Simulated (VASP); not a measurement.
# Sb2Pd (Pa-3) in VASP: single point with PBE+D3(BJ)

Aim: the single point of Sb2Pd with PBE+D3(BJ).

Program: VASP 6.6.1. These are calculated values, not measurements. Logs are shortened: lines on timing, memory, paths and dates and some standing lists are left out, and cuts for length are marked.

## 1. The structure

It takes space group Pa-3 (No. 205, cubic). Conventional cell: a = 6.478 Å, b = 6.478 Å, c = 6.478 Å, α = 90.00°, β = 90.00°, γ = 90.00°. Sb (site symmetry 3) has 3 Pd at 2.68 Å and 1 Sb at 2.85 Å as nearest neighbours. Around Pd (site symmetry -3) lie 6 Sb at 2.68 Å.

The cell is a database's computed one.

## 2. Single point, PBE+D3(BJ)

INCAR reads:

```
SYSTEM = Sb2Pd
PREC = Accurate ; ENCUT = 520
EDIFF = 1E-6 ; ISMEAR = 0
SIGMA = 0.1 ; LREAL = .FALSE.
LASPH = .TRUE. ; NELM = 100
ALGO = Fast ; ISIF = 2
LWAVE = .FALSE. ; LCHARG = .FALSE.
GGA = PE ; IVDW = 12
NBANDS = 52
```

KPOINTS reads:

```
regular mesh
0
G
  6 6 6
  0 0 0
```

POSCAR reads:

```
Sb2Pd
1.0
    6.4779179929      0.0000000000      0.0000000000
    0.0000000000      6.4779179929      0.0000000000
    0.0000000000      0.0000000000      6.4779179929
Sb Pd
8 4
Direct
    0.3730625753      0.3730625753      0.3730625753
    0.1269374247      0.6269374247      0.8730625753
    0.8730625753      0.1269374247      0.6269374247
    0.6269374247      0.8730625753      0.1269374247
    0.6269374247      0.6269374247      0.6269374247
    0.8730625753      0.3730625753      0.1269374247
    0.1269374247      0.8730625753      0.3730625753
    0.3730625753      0.1269374247      0.8730625753
    0.0000000000      0.0000000000      0.0000000000
    0.5000000000      0.0000000000      0.5000000000
    0.5000000000      0.5000000000      0.0000000000
    0.0000000000      0.5000000000      0.5000000000
```

Potentials or basis: VASP PAW PBE potentials, release 64 (Sb, Pd).

Started as:

```
cat potpaw_PBE.64/Sb/POTCAR potpaw_PBE.64/Pd/POTCAR > POTCAR
mpirun -np 1 vasp_std > vasp.out
```

OUTCAR:

```text
SYSTEM = Sb2Pd
   PREC = Accurate
   ENCUT = 520
   EDIFF = 1E-6
   ISMEAR = 0
   LREAL = .FALSE.
   LASPH = .TRUE.
   NELM = 100
   ISIF = 2
   GGA = PE
   IVDW = 12
 IVDW          = 12

 ion  position               nearest neighbor table
   1  0.373  0.373  0.373-  11 2.68  10 2.68  12 2.68   5 2.85   6 3.61   7 3.61   8 3.61   8 3.61
                             7 3.61   6 3.61
   2  0.127  0.627  0.873-  12 2.68  11 2.68   9 2.68   6 2.85   5 3.61   7 3.61   8 3.61   7 3.61
                             8 3.61   5 3.61
   3  0.873  0.127  0.627-   9 2.68  10 2.68  12 2.68   7 2.85   6 3.61   5 3.61   8 3.61   6 3.61
                             5 3.61   8 3.61
   4  0.627  0.873  0.127-  10 2.68   9 2.68  11 2.68   8 2.85   6 3.61   7 3.61   5 3.61   5 3.61
                             6 3.61   7 3.61
   5  0.627  0.627  0.627-  11 2.68  10 2.68  12 2.68   1 2.85   2 3.61   3 3.61   4 3.61   4 3.61
                             3 3.61   2 3.61
   6  0.873  0.373  0.127-  12 2.68  11 2.68   9 2.68   2 2.85   1 3.61   3 3.61   4 3.61   3 3.61
                             4 3.61   1 3.61
   7  0.127  0.873  0.373-   9 2.68  10 2.68  12 2.68   3 2.85   2 3.61   1 3.61   4 3.61   2 3.61
                             1 3.61   4 3.61
   8  0.373  0.127  0.873-  10 2.68   9 2.68  11 2.68   4 2.85   2 3.61   3 3.61   1 3.61   1 3.61
                             2 3.61   3 3.61
   9  0.000  0.000  0.000-   3 2.68   7 2.68   4 2.68   6 2.68   2 2.68   8 2.68
  10  0.500  0.000  0.500-   4 2.68   8 2.68   1 2.68   5 2.68   7 2.68   3 2.68
  11  0.500  0.500  0.000-   1 2.68   5 2.68   4 2.68   2 2.68   6 2.68   8 2.68
  12  0.000  0.500  0.500-   2 2.68   6 2.68   3 2.68   5 2.68   1 2.68   7 2.68

  LATTYP: Found a simple cubic cell.
 ALAT       =     6.4779179929

  Lattice vectors:

 A1 = (   6.4779179929,   0.0000000000,   0.0000000000)
 A2 = (   0.0000000000,   6.4779179929,   0.0000000000)
 A3 = (   0.0000000000,   0.0000000000,   6.4779179929)

Analysis of symmetry for initial positions (statically):
=====================================================================
 Subroutine PRICEL returns:
 Original cell was already a primitive cell.

 Routine SETGRP: Setting up the symmetry group for a
 simple cubic supercell.

 Subroutine GETGRP returns: Found 24 space group operations
 (whereof  6 operations were pure point group operations)
 out of a pool of 48 trial point group operations.

The static configuration has the point symmetry S_6 .
 The point group associated with its full space group is T_h .

Analysis of symmetry for dynamics (positions and initial velocities):
=====================================================================
 Subroutine PRICEL returns:
 Original cell was already a primitive cell.

 Routine SETGRP: Setting up the symmetry group for a
 simple cubic supercell.

 Subroutine GETGRP returns: Found 24 space group operations
 (whereof  6 operations were pure point group operations)
 out of a pool of 48 trial point group operations.

The dynamic configuration has the point symmetry S_6 .
 The point group associated with its full space group is T_h .

 Subroutine INISYM returns: Found 24 space group operations
 (whereof  6 operations are pure point group operations),
 and found     1 'primitive' translations

----------------------------------------------------------------------------------------

                                     Primitive cell

  volume of cell :     271.8356

  direct lattice vectors                    reciprocal lattice vectors
     6.477917993  0.000000000  0.000000000     0.154370587  0.000000000  0.000000000
     0.000000000  6.477917993  0.000000000     0.000000000  0.154370587  0.000000000
     0.000000000  0.000000000  6.477917993     0.000000000  0.000000000  0.154370587

  length of vectors
     6.477917993  6.477917993  6.477917993     0.154370587  0.154370587  0.154370587

  position of ions in fractional coordinates (direct lattice)
     0.373062575  0.373062575  0.373062575
     0.126937425  0.626937425  0.873062575
     0.873062575  0.126937425  0.626937425
     0.626937425  0.873062575  0.126937425
     0.626937425  0.626937425  0.626937425
     0.873062575  0.373062575  0.126937425
     0.126937425  0.873062575  0.373062575
     0.373062575  0.126937425  0.873062575
     0.000000000  0.000000000  0.000000000
     0.500000000  0.000000000  0.500000000
     0.500000000  0.500000000  0.000000000
     0.000000000  0.500000000  0.500000000

  ion indices of the primitive-cell ions
   primitive index   ion index
                 1           1
                 2           2
                 3           3
                 4           4
                 5           5
                 6           6
                 7           7
                 8           8
                 9           9
                10          10
                11          11
                12          12

----------------------------------------------------------------------------------------

 KPOINTS: regular mesh

Automatic generation of k-mesh.
 Grid dimensions read from file:
 generate k-points for:    6    6    6

 Generating k-lattice:

  Cartesian coordinates                     Fractional coordinates (reciprocal lattice)
     0.025728431  0.000000000  0.000000000     0.166666667  0.000000000  0.000000000
     0.000000000  0.025728431  0.000000000     0.000000000  0.166666667  0.000000000
     0.000000000  0.000000000  0.025728431     0.000000000  0.000000000  0.166666667

  Length of vectors
     0.025728431  0.025728431  0.025728431

  Shift w.r.t. Gamma in fractional coordinates (k-lattice)
     0.000000000  0.000000000  0.000000000

 Subroutine IBZKPT returns following result:
 ===========================================

 Found     24 irreducible k-points:

 Following reciprocal coordinates:
            Coordinates               Weight
  0.000000  0.000000  0.000000      1.000000
  0.166667  0.000000  0.000000      6.000000
  0.333333  0.000000  0.000000      6.000000
  0.500000  0.000000  0.000000      3.000000
  0.166667  0.166667  0.000000     12.000000
  0.333333  0.166667  0.000000     12.000000
[... 16 lines left out ...]
  0.500000  0.500000  0.333333      6.000000
  0.500000  0.500000  0.500000      1.000000
   k-points           NKPTS =     24   k-points in BZ     NKDIM =     24   number of bands    NBANDS=     52
   number of dos      NEDOS =    301   number of ions     NIONS =     12
   total plane-waves  NPLWV = 110592
   dimension x,y,z NGX =    48 NGY =   48 NGZ =   48
   dimension x,y,z NGXF=    96 NGYF=   96 NGZF=   96
   ions per type =               8   4
   NGX,Y,Z   is equivalent  to a cutoff of  12.32, 12.32, 12.32 a.u.
   NGXF,Y,Z  is equivalent  to a cutoff of  24.64, 24.64, 24.64 a.u.
 SYSTEM =  Sb2Pd
   PREC   = accura    normal or accurate (medium, high low for compatibility)
   ISTART =      0    job   : 0-new  1-cont  2-samecut
   ICHARG =      2    charge: 1-file 2-atom 10-const
   ISPIN  =      1    spin polarized calculation?
   LNONCOLLINEAR =      F non collinear calculations
   LSORBIT =      F    spin-orbit coupling
   LASPH  =      T    aspherical Exc in radial PAW
   ENCUT  =  520.0 eV  38.22 Ry    6.18 a.u.  12.04 12.04 12.04*2*pi/ulx,y,z
   NELM   =    100;   NELMIN=  2; NELMDL= -5     # of ELM steps
   EDIFF  = 0.1E-05   stopping-criterion for ELM
   LREAL  =      F    real-space projection
   EDIFFG = 0.1E-04   stopping-criterion for IOM
   NSW    =      0    number of steps for IOM
   IBRION =     -1    ionic relax: 0-MD 1-quasi-New 2-CG
   NFREE  =      0    steps in history (QN), initial steepest desc. (CG)
   ISIF   =      2    stress and relaxation
   ISYM   =      2    0-nonsym 1-usesym 2-fastsym
   POTIM  = 0.5000    time-step for ionic-motion
   TEBEG  =    0.0;   TEEND  =   0.0 temperature during run
   PSTRESS=    0.0 pullay stress
   NELECT =      80.0000    total number of electrons
   NUPDOWN=      -1.0000    fix difference up-down
   EMIN   =  10.00;   EMAX   =-10.00  energy-range for DOS
   EFERMI =   0.00;   METHOD = LEGACY
   ISMEAR =     0;   SIGMA  =   0.10  broadening in eV -4-tet -1-fermi 0-gaus
   EFERMI_NEDOS =   21; number of points for ismear=-14 and -15
   IALGO  =     68    algorithm
   IMIX   =      4    mixing-type and parameters
     AMIX     =   0.40;   BMIX     =  1.00
     AMIX_MAG =   1.60;   BMIX_MAG =  1.00
  volume/ion in A,a.u.               =      22.65       152.87
  Fermi-wavevector in a.u.,A,eV,Ry     =   1.088937  2.057792 16.133565  1.185784
  Thomas-Fermi vector in A             =   2.225129
   LORBIT       =      0    0 simple, 1 ext, 2 COOP (PROOUT), +10 PAW based schemes
   GGA     = PE    functional components
   LHFCALC =     F    Hartree Fock is set to
   AEXX    =    0.0000 exact exchange contribution
   IVDW    =    12    specifies the selected vdW correction
   LEPSILON=     F    determine dielectric tensor
   LRPA    =     F    only Hartree local field effects (RPA)
 non-spin polarized calculation
 RMM-DIIS sequential band-by-band and
 Gauss-broadening in eV      SIGMA  =   0.10
  energy-cutoff  :      520.00
  volume of cell :      271.84
 maximum number of plane-waves:      7400
   NGX = 25   NGY = 25   NGZ = 25

 number of electron      79.9999981 magnetization

 Free energy of the ion-electron system (eV)
  ---------------------------------------------------
  ext. energy  EPLUGINS =         0.00000000
  ---------------------------------------------------
  free energy    TOTEN  =       -57.97009802 eV

  energy without entropy =      -57.94974592  energy(sigma->0) =      -57.95992197

 E-fermi :   8.8084     XC(G=0): -10.8032

 val. band max:        8.8053635332   @ k =   0.3333   0.1667   0.0000
 cond. band min:       8.8644516662   @ k =   0.1667   0.1667   0.0000
 fundamental gap:      0.0590881331
 Fermi energy:         8.8084426788

 k-point     1 :       0.0000    0.0000    0.0000
  band No.  band energies     occupation
      1      -3.4360      2.00000
      2      -1.2381      2.00000
      3      -1.2381      2.00000
      4      -1.2381      2.00000
      5      -0.0195      2.00000
      6      -0.0195      2.00000
[... 44 lines left out ...]
     51      13.2191      0.00000
     52      13.2191      0.00000

 k-point     2 :       0.1667    0.0000    0.0000
  band No.  band energies     occupation
      1      -3.3414      2.00000
      2      -1.5127      2.00000
      3      -1.2000      2.00000
      4      -1.1929      2.00000
      5       0.0091      2.00000
      6       0.0139      2.00000
[... 44 lines left out ...]
     51      13.1505      0.00000
     52      13.1630      0.00000

 k-point     3 :       0.3333    0.0000    0.0000
  band No.  band energies     occupation
      1      -3.0635      2.00000
      2      -2.0671      2.00000
      3      -1.1138      2.00000
      4      -1.0986      2.00000
      5       0.0789      2.00000
      6       0.1344      2.00000
[... 44 lines left out ...]
     51      12.9700      0.00000
     52      13.0002      0.00000
[... 1046 lines left out ...]
 k-point    23 :       0.5000    0.5000    0.3333
  band No.  band energies     occupation
      1      -1.6467      2.00000
      2      -1.6467      2.00000
      3      -1.6467      2.00000
      4      -1.6467      2.00000
      5      -0.3594      2.00000
      6      -0.3594      2.00000
[... 44 lines left out ...]
     51      11.8008      0.00000
     52      11.8008      0.00000

 k-point    24 :       0.5000    0.5000    0.5000
  band No.  band energies     occupation
      1      -1.5192      2.00000
      2      -1.5192      2.00000
      3      -1.5192      2.00000
      4      -1.5192      2.00000
      5      -0.5622      2.00000
      6      -0.5622      2.00000
[... 44 lines left out ...]
     51      11.5711      0.00000
     52      11.5711      0.00000

------------------------ aborting loop because EDIFF is reached ----------------------------------------

 Edisp (eV)   -6.73973

 E8    (eV) :    -3.0926

  FORCE on cell =-STRESS in cart. coord.  units (eV):
  Direction    XX          YY          ZZ          XY          YZ          ZX
  --------------------------------------------------------------------------------------
  -------------------------------------------------------------------------------------
  Total      -0.51395    -0.51395    -0.51395     0.00000     0.00000     0.00000
  in kB      -3.02920    -3.02920    -3.02920     0.00000     0.00000     0.00000
  external pressure =       -3.03 kB  Pullay stress =        0.00 kB

 VOLUME and BASIS-vectors are now :
 -----------------------------------------------------------------------------
  energy-cutoff  :      520.00
  volume of cell :      271.84
      direct lattice vectors                 reciprocal lattice vectors
     6.477917993  0.000000000  0.000000000     0.154370587  0.000000000  0.000000000
     0.000000000  6.477917993  0.000000000     0.000000000  0.154370587  0.000000000
     0.000000000  0.000000000  6.477917993     0.000000000  0.000000000  0.154370587

 POSITION                                       TOTAL-FORCE (eV/Angst)
 -----------------------------------------------------------------------------------
      2.41667      2.41667      2.41667        -0.012923     -0.012923     -0.012923
      0.82229      4.06125      5.65563         0.012923      0.012923     -0.012923
      5.65563      0.82229      4.06125        -0.012923      0.012923      0.012923
      4.06125      5.65563      0.82229         0.012923     -0.012923      0.012923
      4.06125      4.06125      4.06125         0.012923      0.012923      0.012923
      5.65563      2.41667      0.82229        -0.012923     -0.012923      0.012923
      0.82229      5.65563      2.41667         0.012923     -0.012923     -0.012923
      2.41667      0.82229      5.65563        -0.012923      0.012923     -0.012923
      0.00000      0.00000      0.00000        -0.000000     -0.000000     -0.000000
      3.23896      0.00000      3.23896        -0.000000     -0.000000     -0.000000
      3.23896      3.23896      0.00000        -0.000000     -0.000000     -0.000000
      0.00000      3.23896      3.23896        -0.000000     -0.000000     -0.000000
 -----------------------------------------------------------------------------------
    total drift:                               -0.000000      0.000000     -0.000000

  FREE ENERGIE OF THE ION-ELECTRON SYSTEM (eV)
  ---------------------------------------------------
  free  energy   TOTEN  =       -64.7098246437 eV

  energy  without entropy=      -64.6894725495  energy(sigma->0) =      -64.69964860
```

Wall time 4.6 min (1 thread of Intel Xeon Platinum 8488C (Sapphire Rapids), shared host); peak memory 0.5 GiB.

Results:

```yaml
Free_energy: -64.7098 eV
Pressure: -0.3 GPa
Largest_force: 0.022 eV/Å
Band_gap_on_the_k_mesh: none (metal or under the smearing width)
Dispersion_energy_per_atom: -0.562 eV
```

Forces on the atoms (eV/Å):
```
Sb  -0.013 -0.013 -0.013
Sb   0.013  0.013 -0.013
Sb  -0.013  0.013  0.013
Sb   0.013 -0.013  0.013
Sb   0.013  0.013  0.013
Sb  -0.013 -0.013  0.013
Sb   0.013 -0.013 -0.013
Sb  -0.013  0.013 -0.013
Pd   0.000  0.000  0.000
Pd   0.000  0.000  0.000
Pd   0.000  0.000  0.000
Pd   0.000  0.000  0.000
```

Caveat: pairwise dispersion overbinds metals, which lowers pressure and volume.
